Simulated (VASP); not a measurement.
Here is a VASP 6.6.1 calculation.

INCAR

```
SYSTEM = ZrOs
  PREC = Accurate
  ENCUT = 520
  EDIFF = 1E-7
  ISMEAR = -1
  SIGMA = 0.05
  LREAL = .FALSE.
  LASPH = .TRUE.
  NELM = 100
  ALGO = Normal
  ISIF = 2
  LWAVE = .FALSE.
  LCHARG = .FALSE.
  GGA = PE
  NBANDS = 17
```

KPOINTS

```
Automatic mesh
0
G
  11 11 11
  0 0 0
```

File POSCAR:

```
ZrOs
1.0
    3.3302078644      0.0000000000      0.0000000000
    0.0000000000      3.3302078644      0.0000000000
    0.0000000000      0.0000000000      3.3302078644
Zr Os
1 1
Direct
    0.5000000000      0.5000000000      0.5000000000
    0.0000000000      0.0000000000      0.0000000000
```

Potentials or basis: VASP PAW PBE potentials, release 64 (Zr_sv, Os).

The run is started by

```console
$ cat potpaw_PBE.64/Zr_sv/POTCAR potpaw_PBE.64/Os/POTCAR > POTCAR
$ mpirun -np 1 vasp_std > vasp.out
```

Predict the band gap on the k mesh.

none (metal or under the smearing width).

Estimate the pressure.

-8.3 GPa.

Spin-orbit coupling is left out, which matters for the levels of Os.

Timing: the PBE single point behind this (2 atoms in its input) took 30 s (wall time) on one MPI rank of Intel Xeon Platinum 8488C (Sapphire Rapids). The host was shared with other jobs, which can slow a run.
